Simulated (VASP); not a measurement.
# Li3Pt (I4/mmm) in VASP: a series of runs, part 2 of 2

VASP 6.6.1. The steps go on from the part before.

## 3. Single point, PBEsol

This run uses another cell than the first one, of 13.69 Å³/atom.

Input file INCAR:

```
SYSTEM = Li3Pt
PREC = Accurate ; ENCUT = 520
EDIFF = 1E-6 ; ISMEAR = 1
SIGMA = 0.15 ; LREAL = .FALSE.
LASPH = .TRUE. ; NELM = 100
ALGO = Normal ; ISIF = 2
LWAVE = .FALSE. ; LCHARG = .TRUE.
GGA = PS ; LELF = .TRUE.
LVHAR = .TRUE. ; NBANDS = 18
```

Input file KPOINTS:

```
regular mesh
0
G
  8 8 8
  0 0 0
```

Input file POSCAR:

```
Li3Pt
1.0
   -1.9477677070      1.9477677070      3.6097058142
    1.9477677070     -1.9477677070      3.6097058142
    1.9477677070      1.9477677070     -3.6097058142
Li Pt
3 1
Direct
    0.7500000000      0.2500000000      0.5000000000
    0.2500000000      0.7500000000      0.5000000000
    0.5000000000      0.5000000000      0.0000000000
    0.0000000000      0.0000000000      0.0000000000
```

Potentials or basis: VASP PAW PBE potentials, release 64 (Li_sv, Pt).

On the command line:

```console
$ cat potpaw_PBE.64/Li_sv/POTCAR potpaw_PBE.64/Pt/POTCAR > POTCAR
$ mpirun -np 1 vasp_std > vasp.out
```

OUTCAR:

```text
SYSTEM = Li3Pt
   PREC = Accurate
   ENCUT = 520
   EDIFF = 1E-6
   ISMEAR = 1
   LREAL = .FALSE.
   LASPH = .TRUE.
   NELM = 100
   ISIF = 2
   GGA = PS

 ion  position               nearest neighbor table
   1  0.750  0.250  0.500-   4 2.66   4 2.66   4 2.66   4 2.66
   2  0.250  0.750  0.500-   4 2.66   4 2.66   4 2.66   4 2.66
   3  0.500  0.500  0.000-   4 2.75   4 2.75   4 2.75   4 2.75
   4  0.000  0.000  0.000-   1 2.66   2 2.66   1 2.66   2 2.66   1 2.66   2 2.66   1 2.66   2 2.66
                             3 2.75   3 2.75   3 2.75   3 2.75

  LATTYP: Found a body centered tetragonal cell.
[... 705 lines left out ...]
  --------------------------------------------------------------------------------------
  -------------------------------------------------------------------------------------
  Total       -0.0931362     -0.0931362     -0.4623583      0.0000000      0.0000000      0.0000000
  in kB       -2.7241003     -2.7241003    -13.5233128      0.0000000      0.0000000      0.0000000
  external PRESSURE =      -6.3238378 kB  Pullay stress =       0.0000000 kB

 VOLUME and BASIS-vectors are now :
 -----------------------------------------------------------------------------
  energy-cutoff  :      520.00
  volume of cell :       54.78
      direct lattice vectors                 reciprocal lattice vectors
    -1.947767707  1.947767707  3.609705814     0.000000000  0.256704122  0.138515443
     1.947767707 -1.947767707  3.609705814     0.256704122  0.000000000  0.138515443
     1.947767707  1.947767707 -3.609705814     0.256704122  0.256704122  0.000000000

 POSITION                                       TOTAL-FORCE (eV/Angst)
 -----------------------------------------------------------------------------------
     -0.00000      1.94777      1.80485         0.000000     -0.000000     -0.000000
      1.94777     -0.00000      1.80485        -0.000000      0.000000      0.000000
      0.00000      0.00000      3.60971         0.000000     -0.000000      0.000000
      0.00000      0.00000      0.00000         0.000000     -0.000000      0.000000
 -----------------------------------------------------------------------------------
    total drift:                                0.000000      0.000000      0.000000

  FREE ENERGIE OF THE ION-ELECTRON SYSTEM (eV)
  ---------------------------------------------------
  free  energy   TOTEN  =       -14.2622775388 eV

  energy  without entropy=      -14.2599414507  energy(sigma->0) =      -14.26149884
```

stdout:

```text
POSCAR found type information on POSCAR LiPt
 POSCAR found :  2 types and       4 ions
 scaLAPACK will be used
 -----------------------------------------------------------------------------
|                                                                             |
|                                                                             |
|     You enforced a specific xc type in the INCAR file but a different       |
|     I HOPE YOU KNOW WHAT YOU ARE DOING!                                     |
|                                                                             |
 -----------------------------------------------------------------------------

 LDA part: xc-table for (Slater+PW92), standard interpolation
 POSCAR, INCAR and KPOINTS ok, starting setup
 FFT: planning ... GRIDC
 FFT: planning ... GRID_SOFT
 FFT: planning ... GRID
 WAVECAR not read
 entering main loop
```

It took 35 s on 1 thread of Intel Xeon Platinum 8488C (Sapphire Rapids), shared host; peak memory 0.23 GiB.

Results:

```
Free energy            : -14.2623 eV
Band gap on the k mesh : zero (an odd number of electrons rules out a gap without spin polarisation)
```

Caveat: the cutoff is under 1.25 times the usual one of these potentials, so pressure, stress and relaxed cells hold a basis-set (Pulay) error; the PAW data sets were made with another functional, which shifts forces and pressure a little; spin-orbit coupling is left out, which moves the levels of the heavy elements.

## 4. Single point, PBEsol

This run uses another cell than the first one, of 14.05 Å³/atom.

Input file INCAR:

```
SYSTEM = Li3Pt
ALGO = Normal
EDIFF = 1E-6
ENCUT = 520
GGA = PS
ISIF = 2
ISMEAR = 1
LASPH = .TRUE.
LCHARG = .FALSE.
LREAL = .FALSE.
LWAVE = .FALSE.
NBANDS = 18
NELM = 100
PREC = Accurate
SIGMA = 0.15
```

Input file KPOINTS:

```
k-points
0
G
  8 8 8
  0 0 0
```

Input file POSCAR:

```
Li3Pt
1.0
   -1.9642750000      1.9642750000      3.6402980000
    1.9642750000     -1.9642750000      3.6402980000
    1.9642750000      1.9642750000     -3.6402980000
Li Pt
3 1
Direct
    0.7500000000      0.2500000000      0.5000000000
    0.2500000000      0.7500000000      0.5000000000
    0.5000000000      0.5000000000      0.0000000000
    0.0000000000      0.0000000000      0.0000000000
```

On the command line:

```console
$ cat potpaw_PBE.64/Li_sv/POTCAR potpaw_PBE.64/Pt/POTCAR > POTCAR
$ mpirun -np 1 vasp_std > vasp.out
```

Wall time 33 s (1 thread of Intel Xeon Platinum 8488C (Sapphire Rapids), shared host); peak memory 0.23 GiB.

Results (log left out):

* Free energy: -14.2537 eV
* Band gap on the k mesh: zero (an odd number of electrons rules out a gap without spin polarisation)

Levels at points of the mesh, in eV from the Fermi level:
```tsv
k point	band 5	band 6	band 7	band 8	band 9	band 10	band 11	band 12	band 13	band 14
(0.00, 0.00, 0.00)	-2.79	-2.45	-2.45	-2.32	-1.78	3.27	5.06	5.06	5.89	6.82
(0.50, 0.00, 0.00)	-2.93	-2.40	-1.97	-1.95	-1.48	-1.29	2.61	4.40	5.35	7.15
(0.50, 0.50, 0.00)	-2.59	-2.19	-2.06	-1.38	-0.86	-0.23	0.22	0.34	5.06	7.56
(0.50, 0.50, 0.50)	-2.67	-1.85	-1.85	-1.85	-1.70	-1.67	1.91	1.91	6.77	9.95
```

Caveat: the cutoff is under 1.25 times the usual one of these potentials, so pressure, stress and relaxed cells hold a basis-set (Pulay) error; the PAW data sets were made with another functional, which shifts forces and pressure a little; spin-orbit coupling is left out, which moves the levels of the heavy elements.

## 5. Single point, PBEsol

This run uses another cell than the first one, of 14.40 Å³/atom.

Input file INCAR:

```
PREC = Accurate
ENCUT = 520
EDIFF = 1E-6
ISMEAR = 1
SIGMA = 0.15
LREAL = False
LASPH = True
NELM = 100
ALGO = Normal
ISIF = 2
LWAVE = False
LCHARG = True
GGA = PS
LELF = True
LVHAR = True
NBANDS = 18
```

Input file KPOINTS:

```
Automatic mesh
0
Gamma
  8 8 8
```

Input file POSCAR:

```
Li3Pt
1.0
   -1.9805094139      1.9805094139      3.6703844718
    1.9805094139     -1.9805094139      3.6703844718
    1.9805094139      1.9805094139     -3.6703844718
Li Pt
3 1
Direct
    0.7500000000      0.2500000000      0.5000000000
    0.2500000000      0.7500000000      0.5000000000
    0.5000000000      0.5000000000      0.0000000000
    0.0000000000      0.0000000000      0.0000000000
```

On the command line:

```console
$ cat potpaw_PBE.64/Li_sv/POTCAR potpaw_PBE.64/Pt/POTCAR > POTCAR
$ mpirun -np 1 vasp_std > vasp.out
```

It took 35 s on 1 thread of Intel Xeon Platinum 8488C (Sapphire Rapids), shared host; peak memory 0.23 GiB.

Results (log left out):

```yaml
Free_energy: -14.2356 eV
Band_gap_on_the_k_mesh: zero (an odd number of electrons rules out a gap without spin polarisation)
```

Levels at points of the mesh, in eV from the Fermi level:
```csv
k point,band 6,band 7,band 8,band 9,band 10,band 11,band 12,band 13
"(0.00, 0.00, 0.00)",-2.39,-2.39,-2.26,-1.74,3.24,5.00,5.00,5.81
"(0.50, 0.00, 0.00)",-2.34,-1.93,-1.91,-1.46,-1.27,2.59,4.31,5.29
"(0.50, 0.50, 0.00)",-2.14,-2.02,-1.36,-0.87,-0.22,0.25,0.36,4.93
"(0.50, 0.50, 0.50)",-1.81,-1.81,-1.81,-1.67,-1.65,1.91,1.91,6.62
```

Caveat: the cutoff is under 1.25 times the usual one of these potentials, so pressure, stress and relaxed cells hold a basis-set (Pulay) error; the PAW data sets were made with another functional, which shifts forces and pressure a little; spin-orbit coupling is left out, which moves the levels of the heavy elements.

## 6. Summary

| cell | gap on the mesh (eV) |
| --- | --- |
| a = 4.502 Å, angles 129.2, 129.2, 74.7°, 4 atoms | none |
| a = 4.541 Å, angles 129.2, 129.2, 74.7°, 4 atoms | none |
| a = 4.579 Å, angles 129.2, 129.2, 74.7°, 4 atoms | none |
| a = 4.617 Å, angles 129.2, 129.2, 74.7°, 4 atoms | none |

Alike in all rows: task single point; level PBEsol; potentials or basis VASP PAW PBE potentials, release 64 (Li_sv, Pt); no spin polarisation; k mesh 8 × 8 × 8; cutoff (eV) 520; smearing methfessel-paxton 0.15 eV.

Caveats: the cutoff is under 1.25 times the usual one of these potentials, so pressure, stress and relaxed cells hold a basis-set (Pulay) error; the PAW data sets were made with another functional, which shifts forces and pressure a little; spin-orbit coupling is left out, which moves the levels of the heavy elements.

Absolute energies hang on the potentials; compare differences alone.
